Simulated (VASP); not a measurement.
# WN2 (P-6m2): band edges, masses and strain, part 2 of 11

Wanted: where the band edges of WN2 lie, how heavy the carriers are and how strain moves the gap. The start is a computed cell from the Materials Project.

VASP 6.6.1, plane waves and PAW; the level of theory is named at each step.

So far, least gap on mesh and path (eV): step 3 (bands on a dense mesh) 1.16.

### Step 4. Effective masses

Level of this step: LDA; plane waves and PAW (W, N) (VASP).

Masses follow from the curvature at each edge; two step lengths test the parabola and the numerical noise.

File INCAR:

```
SYSTEM = WN2
PREC = Accurate
ENCUT = 520
EDIFF = 1E-08
NELM = 100
ISMEAR = 0
SIGMA = 0.02
LREAL = .FALSE.
ALGO = Normal
GGA = CA
NBANDS = 14
LASPH = .TRUE.
LORBIT = 11
LWAVE = .FALSE.
LCHARG = .FALSE.
KPAR = 4
```

File POSCAR:

```
WN2
1.0
    2.9164120520      0.0000000000      0.0000000000
   -1.4582060260      2.5256869250      0.0000000000
    0.0000000000      0.0000000000      3.9011090000
W N
1 2
Direct
    0.6666666670      0.3333333330      0.5000000000
    0.0000000000      0.0000000000      0.8186871554
    0.0000000000      0.0000000000      0.1813128446
```

File KPOINTS:

```
Automatic mesh
0
Gamma
10 10 8
0 0 0
```

File KPOINTS_OPT:

```
points round the band edges
26
Reciprocal
  0.3333333300   0.3333333300   0.5000000000 1
  0.2753623200   0.2753623200   0.5000000000 1
  0.3296200388   0.3351899756   0.5000000000 1
  0.3370466212   0.3314766844   0.5000000000 1
  0.3333333300   0.3301175255   0.5000000000 1
  0.3333333300   0.3365491345   0.5000000000 1
  0.3333333300   0.3333333300   0.4950329538 1
  0.3333333300   0.3333333300   0.5049670462 1
  0.3194084882   0.3402957509   0.5000000000 1
  0.3472581718   0.3263709091   0.5000000000 1
  0.3333333300   0.3212740632   0.5000000000 1
  0.3333333300   0.3453925968   0.5000000000 1
  0.3333333300   0.3333333300   0.4813735766 1
  0.3333333300   0.3333333300   0.5186264234 1
  0.2716490288   0.2772189656   0.5000000000 1
  0.2790756112   0.2735056744   0.5000000000 1
  0.2753623200   0.2721465155   0.5000000000 1
  0.2753623200   0.2785781245   0.5000000000 1
  0.2753623200   0.2753623200   0.4950329538 1
  0.2753623200   0.2753623200   0.5049670462 1
  0.2614374782   0.2823247409   0.5000000000 1
  0.2892871618   0.2683998991   0.5000000000 1
  0.2753623200   0.2633030532   0.5000000000 1
  0.2753623200   0.2874215868   0.5000000000 1
  0.2753623200   0.2753623200   0.4813735766 1
  0.2753623200   0.2753623200   0.5186264234 1
```

PAW data sets: W and N (LDA family, release 64).

Launch:

```sh
$ mpirun -np 4 vasp_std
```

What it wrote:

```text
[... set-up lines as in an earlier step ...]
 entering main loop
       N       E                     dE             d eps       ncg     rms          rms(c)
DAV:   1     0.476396580579E+02    0.47640E+02   -0.78511E+03  1960   0.107E+03
DAV:   2    -0.340919096925E+02   -0.81732E+02   -0.74617E+02  2536   0.238E+02
DAV:   3    -0.374236968636E+02   -0.33318E+01   -0.32857E+01  2482   0.454E+01
DAV:   4    -0.374507366024E+02   -0.27040E-01   -0.27026E-01  2280   0.424E+00
DAV:   5    -0.374509728368E+02   -0.23623E-03   -0.23623E-03  2398   0.349E-01    0.369E+01
DAV:   6    -0.344174906064E+02    0.30335E+01   -0.88232E+00  2334   0.274E+01    0.120E+01
DAV:   7    -0.340812662475E+02    0.33622E+00   -0.12957E+00  2340   0.121E+01    0.115E+01
DAV:   8    -0.339947277746E+02    0.86538E-01   -0.18122E-01  2422   0.440E+00    0.186E+00
DAV:   9    -0.339889715527E+02    0.57562E-02   -0.23692E-02  2284   0.141E+00    0.693E-01
DAV:  10    -0.339886454292E+02    0.32612E-03   -0.15062E-03  2476   0.300E-01    0.678E-02
DAV:  11    -0.339886448337E+02    0.59554E-06   -0.55651E-05  2332   0.590E-02    0.494E-02
DAV:  12    -0.339886454529E+02   -0.61926E-06   -0.67546E-06  2544   0.216E-02    0.274E-03
DAV:  13    -0.339886453727E+02    0.80245E-07   -0.53883E-07  2248   0.695E-03    0.306E-03
DAV:  14    -0.339886453744E+02   -0.16937E-08   -0.43462E-08  2554   0.173E-03
   1 F= -.33988645E+02 E0= -.33988645E+02  d E =-.260865E-40
 Start KPOINTS_OPT (optional k-point list driver)
k-point batch [1-26\26]
       N       E                     dE             ncg
DAV:   1     0.275074106188E+04   -0.18834E+05      728
DAV:   2     0.932154201524E+03   -0.18186E+04      902
DAV:   3     0.867111759391E+03   -0.65042E+02      950
DAV:   4     0.866597993315E+03   -0.51377E+00      848
DAV:   5     0.866590852381E+03   -0.71409E-02      950
DAV:   6     0.866590638738E+03   -0.21364E-03      842
DAV:   7     0.866590630144E+03   -0.85936E-05      974
DAV:   8     0.866590629772E+03   -0.37172E-06      860
DAV:   9     0.866590629756E+03   -0.16530E-07      868
DAV:  10     0.866590629756E+03    0.66348E-09      706
```

It took 13 s on 4 MPI ranks of Intel Xeon Platinum 8488C (Sapphire Rapids), shared host; peak memory 0.65 GiB.

From OUTCAR (step 4):

```text
The static configuration has the point symmetry D_3h.

 Found     70 irreducible k-points:

   NELECT =      16.0000    total number of electrons

 E-fermi :   7.9378

 k-point     1 :       0.0000    0.0000    0.0000
  band No.  band energies     occupation
    ...
      4       1.8180      2.00000
      5       1.8180      2.00000
      6       5.8114      2.00000
      7       5.8114      2.00000
      8       6.6793      2.00000
      9       9.1815      0.00000
     10       9.1815      0.00000
     11      11.5477      0.00000
     12      12.1621      0.00000
     13      12.1621      0.00000
    ...

 k-point     2 :       0.1000    0.0000    0.0000
  band No.  band energies     occupation
    ...
      4       1.3993      2.00000
      5       1.9507      2.00000
      6       5.5737      2.00000
      7       5.7605      2.00000
      8       6.3784      2.00000
      9       9.2390      0.00000
     10       9.3401      0.00000
     11      12.1205      0.00000
     12      12.3687      0.00000
     13      12.5111      0.00000
    ...

  Total       -2.0619995     -2.0619995     -2.1985133     -0.0000000      0.0000000      0.0000000
  in kB     -114.9695044   -114.9695044   -122.5810106     -0.0000000      0.0000000      0.0000000
  external PRESSURE =    -117.5066731 kB  Pullay stress =       0.0000000 kB

 POSITION                                       TOTAL-FORCE (eV/Angst)
 -----------------------------------------------------------------------------------
      1.45821      0.84190      1.95055        -0.000000      0.000000     -0.000000
      0.00000      0.00000      3.19379         0.000000     -0.000000     -0.000300
      0.00000      0.00000      0.70732         0.000000     -0.000000      0.000300
 -----------------------------------------------------------------------------------
    total drift:                                0.000000     -0.000000      0.000000

  FREE ENERGIE OF THE ION-ELECTRON SYSTEM (eV)
  ---------------------------------------------------
  free  energy   TOTEN  =       -33.9886453744 eV

  energy  without entropy=      -33.9886453744  energy(sigma->0) =      -33.98864537

[... 9 parts as in an earlier step ...]

[... 5 further parts left out ...]
```

This step gave:

```
SCF cycles           : 14
bands                : 14
irreducible k-points : 70
Fermi energy         : 7.938 eV
```

Central differences; holes have negative curvature. Effective masses along the Cartesian axes:

```
edge  band from the gap  direction  step (Å⁻¹)  mass (electron masses)
 VBM                 -1          x       0.008                 -0.5129
 VBM                 -1          y       0.008                 -0.5129
 VBM                 -1          z       0.008                 -0.3434
 VBM                 -1          x        0.03                 -0.5116
 VBM                 -1          y        0.03                 -0.5117
 VBM                 -1          z        0.03                 -0.3432
 CBM                  1          x       0.008                  0.3336
 CBM                  1          y       0.008                   0.454
 CBM                  1          z       0.008                   1.389
 CBM                  1          x        0.03                  0.3373
 CBM                  1          y        0.03                   0.464
 CBM                  1          z        0.03                   1.368
```

The run ends at a pressure of -11.75 GPa, with forces up to 3.0e-4 eV/Å.

### Step 5. Bands with spin-orbit coupling

This step: LDA, spin-orbit coupling; plane waves and PAW (W, N) (VASP 6.6.1).

Spin-orbit coupling can split and shift the band edges, more so for heavy elements, so the bands are solved again with spinors.

File INCAR:

```
SYSTEM = WN2
PREC = Accurate
ENCUT = 520
EDIFF = 1E-06
NELM = 100
ISMEAR = 0
SIGMA = 0.02
LREAL = .FALSE.
ALGO = Normal
GGA = CA
LNONCOLLINEAR = .TRUE.
MAGMOM = 0 0 0 0 0 0 0 0 0
NBANDS = 28
GGA_COMPAT = .FALSE.
LASPH = .TRUE.
LSORBIT = .TRUE.
LMAXMIX = 4
LORBIT = 11
LWAVE = .FALSE.
LCHARG = .FALSE.
KPAR = 4
ISIF = 2
```

POSCAR is that of step 4.

KPOINTS is that of step 4.

File KPOINTS_OPT:

```
Line mode
16
Line-mode
Reciprocal
  0.00000000   0.00000000   0.00000000 GAMMA
  0.50000000   0.00000000   0.00000000 M

  0.50000000   0.00000000   0.00000000 M
  0.33333333   0.33333333   0.00000000 K

  0.33333333   0.33333333   0.00000000 K
  0.00000000   0.00000000   0.00000000 GAMMA

  0.00000000   0.00000000   0.00000000 GAMMA
  0.00000000   0.00000000   0.50000000 A

  0.00000000   0.00000000   0.50000000 A
  0.50000000   0.00000000   0.50000000 L

  0.50000000   0.00000000   0.50000000 L
  0.33333333   0.33333333   0.50000000 H

  0.33333333   0.33333333   0.50000000 H
  0.00000000   0.00000000   0.50000000 A

  0.50000000   0.00000000   0.50000000 L
  0.50000000   0.00000000   0.00000000 M

  0.33333333   0.33333333   0.00000000 K
  0.33333333   0.33333333   0.50000000 H
```

Launch:

```sh
$ mpirun -np 4 vasp_ncl
```

What it wrote:

```text
[... set-up lines as in an earlier step ...]
 entering main loop
       N       E                     dE             d eps       ncg     rms          rms(c)
DAV:   1     0.616284263832E+02    0.61628E+02   -0.78438E+03  6160   0.108E+03
DAV:   2    -0.324720719033E+02   -0.94100E+02   -0.87015E+02  7508   0.265E+02
DAV:   3    -0.375153767839E+02   -0.50433E+01   -0.49240E+01  7580   0.573E+01
DAV:   4    -0.375751141970E+02   -0.59737E-01   -0.59522E-01  7404   0.642E+00
DAV:   5    -0.375757552716E+02   -0.64107E-03   -0.64088E-03  7452   0.596E-01    0.373E+01
DAV:   6    -0.345651701518E+02    0.30106E+01   -0.86979E+00  7604   0.273E+01    0.117E+01
DAV:   7    -0.342352660498E+02    0.32990E+00   -0.12826E+00  7412   0.125E+01    0.119E+01
DAV:   8    -0.341533931556E+02    0.81873E-01   -0.18844E-01  6892   0.436E+00    0.204E+00
DAV:   9    -0.341456319693E+02    0.77612E-02   -0.27889E-02  6656   0.150E+00    0.674E-01
DAV:  10    -0.341453305685E+02    0.30140E-03   -0.20189E-03  7588   0.371E-01    0.497E-01
DAV:  11    -0.341452625801E+02    0.67988E-04   -0.29748E-04  6980   0.146E-01    0.116E-01
DAV:  12    -0.341452346132E+02    0.27967E-04   -0.43065E-05  6892   0.552E-02    0.383E-02
DAV:  13    -0.341452350156E+02   -0.40240E-06   -0.13853E-06  6352   0.109E-02
   1 F= -.34145235E+02 E0= -.34145235E+02  d E =-.172002E-33  mag=     0.0000     0.0000    -0.0000
 Start KPOINTS_OPT (optional k-point list driver)
k-point batch [1-110\144]
       N       E                     dE             ncg
DAV:   1     0.105954358039E+05   -0.37905E+05     6160
DAV:   2     0.478870704294E+03   -0.10117E+05     7576
DAV:   3    -0.323932787729E+02   -0.51126E+03     7660
DAV:   4    -0.383911495803E+02   -0.59979E+01     7444
DAV:   5    -0.384674612612E+02   -0.76312E-01     7332
DAV:   6    -0.384694170373E+02   -0.19558E-02     7564
DAV:   7    -0.384694772127E+02   -0.60175E-04     6592
DAV:   8    -0.384694793535E+02   -0.21407E-05     5344
DAV:   9    -0.384694795046E+02   -0.15115E-06     4208
k-point batch [111-144\144]
       N       E                     dE             ncg
DAV:   1     0.347435997828E+05   -0.20133E+05     1904
DAV:   2     0.317951755461E+05   -0.29484E+04     2304
DAV:   3     0.316499791408E+05   -0.14520E+03     2392
DAV:   4     0.316484032821E+05   -0.15759E+01     2332
DAV:   5     0.316483823560E+05   -0.20926E-01     2276
DAV:   6     0.316483818777E+05   -0.47828E-03     2328
DAV:   7     0.316483818614E+05   -0.16240E-04     1996
DAV:   8     0.316483818608E+05   -0.61751E-06     1748
```

Wall time 1.7 min (4 MPI ranks); peak memory 1.5 GiB; 6.6 min of CPU time.

From OUTCAR (step 5):

```text
   k-points           NKPTS =    110   k-points in BZ     NKDIM =    110   number of bands    NBANDS=     28

   NELECT =      16.0000    total number of electrons

 E-fermi :   8.0799

 k-point     1 :       0.0000    0.0000    0.0000
  band No.  band energies     occupation
    ...
     12       5.6811      1.00000
     13       5.8804      1.00000
     14       5.8804      1.00000
     15       6.7219      1.00000
     16       6.7219      1.00000
     17       8.9705      0.00000
     18       8.9705      0.00000
     19       9.3949      0.00000
     20       9.3949      0.00000
     21      11.5464      0.00000
    ...

  Total       -2.0999431     -2.0999431     -2.2351359      0.0000000      0.0000000      0.0000000
  in kB     -117.0850982   -117.0850982   -124.6229502      0.0000000      0.0000000      0.0000000
  external PRESSURE =    -119.5977155 kB  Pullay stress =       0.0000000 kB

 POSITION                                       TOTAL-FORCE (eV/Angst)
 -----------------------------------------------------------------------------------
      1.45821      0.84190      1.95055        -0.000000      0.000000      0.000000
      0.00000      0.00000      3.19379         0.000000      0.000000      0.016797
      0.00000      0.00000      0.70732        -0.000000      0.000000     -0.016797
 -----------------------------------------------------------------------------------
    total drift:                                0.000000     -0.000000      0.000000

  FREE ENERGIE OF THE ION-ELECTRON SYSTEM (eV)
  ---------------------------------------------------
  free  energy   TOTEN  =       -34.1452350156 eV

  energy  without entropy=      -34.1452350156  energy(sigma->0) =      -34.14523502

 Spin-Orbit-Coupling matrix elements
 Ion:    1  E_soc:     -0.3173379
 Ion:    2  E_soc:     -0.0003863
 Ion:    3  E_soc:     -0.0003863

 magnetization (x)
# of ion       s       p       d       tot
------------------------------------------
    1        0.000  -0.000  -0.000  -0.000
    2        0.000   0.000   0.000   0.000
    3       -0.000   0.000   0.000  -0.000
--------------------------------------------------
tot         -0.000  -0.000  -0.000  -0.000

 magnetization (y)
# of ion       s       p       d       tot
------------------------------------------
    1        0.000   0.000   0.000   0.000
    2       -0.000  -0.000   0.000  -0.000
    3        0.000   0.000   0.000   0.000
--------------------------------------------------
tot         -0.000   0.000   0.000   0.000

 magnetization (z)
# of ion       s       p       d       tot
------------------------------------------
    1        0.000  -0.000   0.000  -0.000
    2        0.000   0.000   0.000   0.000
    3        0.000   0.000   0.000   0.000
--------------------------------------------------
tot          0.000   0.000   0.000   0.000

[... 6 parts as in an earlier step ...]

[... 10 further parts left out ...]
```

This step gave:

```
SCF cycles                        : 13
bands                             : 28
irreducible k-points              : 110
free energy (TOTEN)               : -34.15 eV
Fermi energy                      : 8.080 eV
pressure                          : -11.96 GPa
least gap on mesh and path        : 0.8424 eV
least direct gap on mesh and path : 1.117 eV
conduction bottom at k            : 0, 0, 0.03333
least direct gap at k             : 0.3111, 0.3111, 0.5
```

The spin moment in the PAW sphere vanishes on all atoms.

On-site spin-orbit energy by atom:

```
atom  on-site spin-orbit energy (eV)
  W1                          -0.317
  N2                           0.000
  N3                           0.000
```

The electronic bands at the labelled points (eV, zero at the valence-band top; v1 is the highest filled band, c1 the lowest empty one):

```
          point     v4     v3     v2     v1    c1    c2    c3    c4
              Γ  -2.22  -2.22  -1.38  -1.38  0.87  0.87  1.30  1.30
0.53 of the way  -2.82  -2.82  -2.53  -2.53  1.64  1.64  2.08  2.08
              M  -3.33  -3.33  -2.46  -2.46  2.73  2.73  3.24  3.24
0.47 of the way  -2.33  -2.19  -1.83  -1.74  1.89  2.05  3.59  4.23
              K  -1.83  -1.50  -0.97  -0.91  1.01  1.05  4.17  4.32
0.53 of the way  -2.68  -2.64  -2.12  -2.07  1.44  1.80  2.08  2.27
              Γ  -2.22  -2.22  -1.38  -1.38  0.87  0.87  1.30  1.30
0.47 of the way  -3.26  -3.14  -1.88  -1.88  1.57  1.90  1.90  2.10
              A  -4.43  -4.43  -3.43  -3.43  2.07  2.07  2.36  2.36
0.53 of the way  -2.93  -2.93  -2.10  -2.10  2.22  2.22  3.12  3.12
              L  -2.19  -2.19  -1.23  -1.23  3.23  3.23  3.67  3.67
0.47 of the way  -2.61  -2.43  -0.97  -0.85  1.90  1.92  2.93  3.13
              H  -3.93  -3.67  -0.38   0.00  1.21  1.56  1.57  1.67
0.53 of the way  -3.10  -2.98  -2.04  -1.98  1.95  2.13  2.99  3.23
              A  -4.43  -4.43  -3.43  -3.43  2.07  2.07  2.36  2.36
      jump to L  -2.19  -2.19  -1.23  -1.23  3.23  3.23  3.67  3.67
0.47 of the way  -2.51  -2.44  -2.32  -2.17  2.87  3.02  3.43  3.51
              M  -3.33  -3.33  -2.46  -2.46  2.73  2.73  3.24  3.24
      jump to K  -1.83  -1.50  -0.97  -0.91  1.01  1.05  4.17  4.32
0.47 of the way  -2.12  -2.10  -1.43  -1.02  1.24  1.28  2.62  3.02
              H  -3.93  -3.67  -0.38   0.00  1.21  1.56  1.57  1.67
```

Of the projections kept (W, N), the largest for each band there; the rest of the weight can lie on other orbitals:

```
point      v4      v3      v2      v1      c1      c2      c3      c4
    Γ  W 0.53  W 0.53  W 0.80  W 0.80  W 0.67  W 0.67  W 0.72  W 0.72
    M  N 0.59  N 0.59  W 0.84  W 0.84  W 0.89  W 0.89  W 0.95  W 0.95
    K  W 0.90  W 0.83  N 0.76  N 0.71  W 0.91  W 0.91  W 0.81  W 0.78
    Γ  W 0.53  W 0.53  W 0.80  W 0.80  W 0.67  W 0.67  W 0.72  W 0.72
    A  W 0.71  W 0.71  W 0.85  W 0.85  W 0.86  W 0.86  W 0.87  W 0.87
    L  W 0.80  W 0.80  N 0.68  N 0.68  W 0.86  W 0.86  W 0.88  W 0.88
```

(Part 2 of 11 ends here.)

[Lines on the potential files, build, host, timing and source positions are cut from VASP's logs without a mark.]

[Logs are printed without paths, hosts, clocks, repeated set-up lines and the standing remarks that a program may print on its own settings, such as how far it seeks lower states.]

[Hosts, paths, dates, database ids (printed as entryN), source tags and the programs' standing remarks are cut or masked in the printed files.]

[In band tables of VASP the shares of atoms and orbitals are scaled to a sum of 1 inside the atoms' spheres.]

[Gaps and slopes under strain along one axis are those of the sampled path and mesh points; where strain splits equal valleys, another of them can be the edge.]
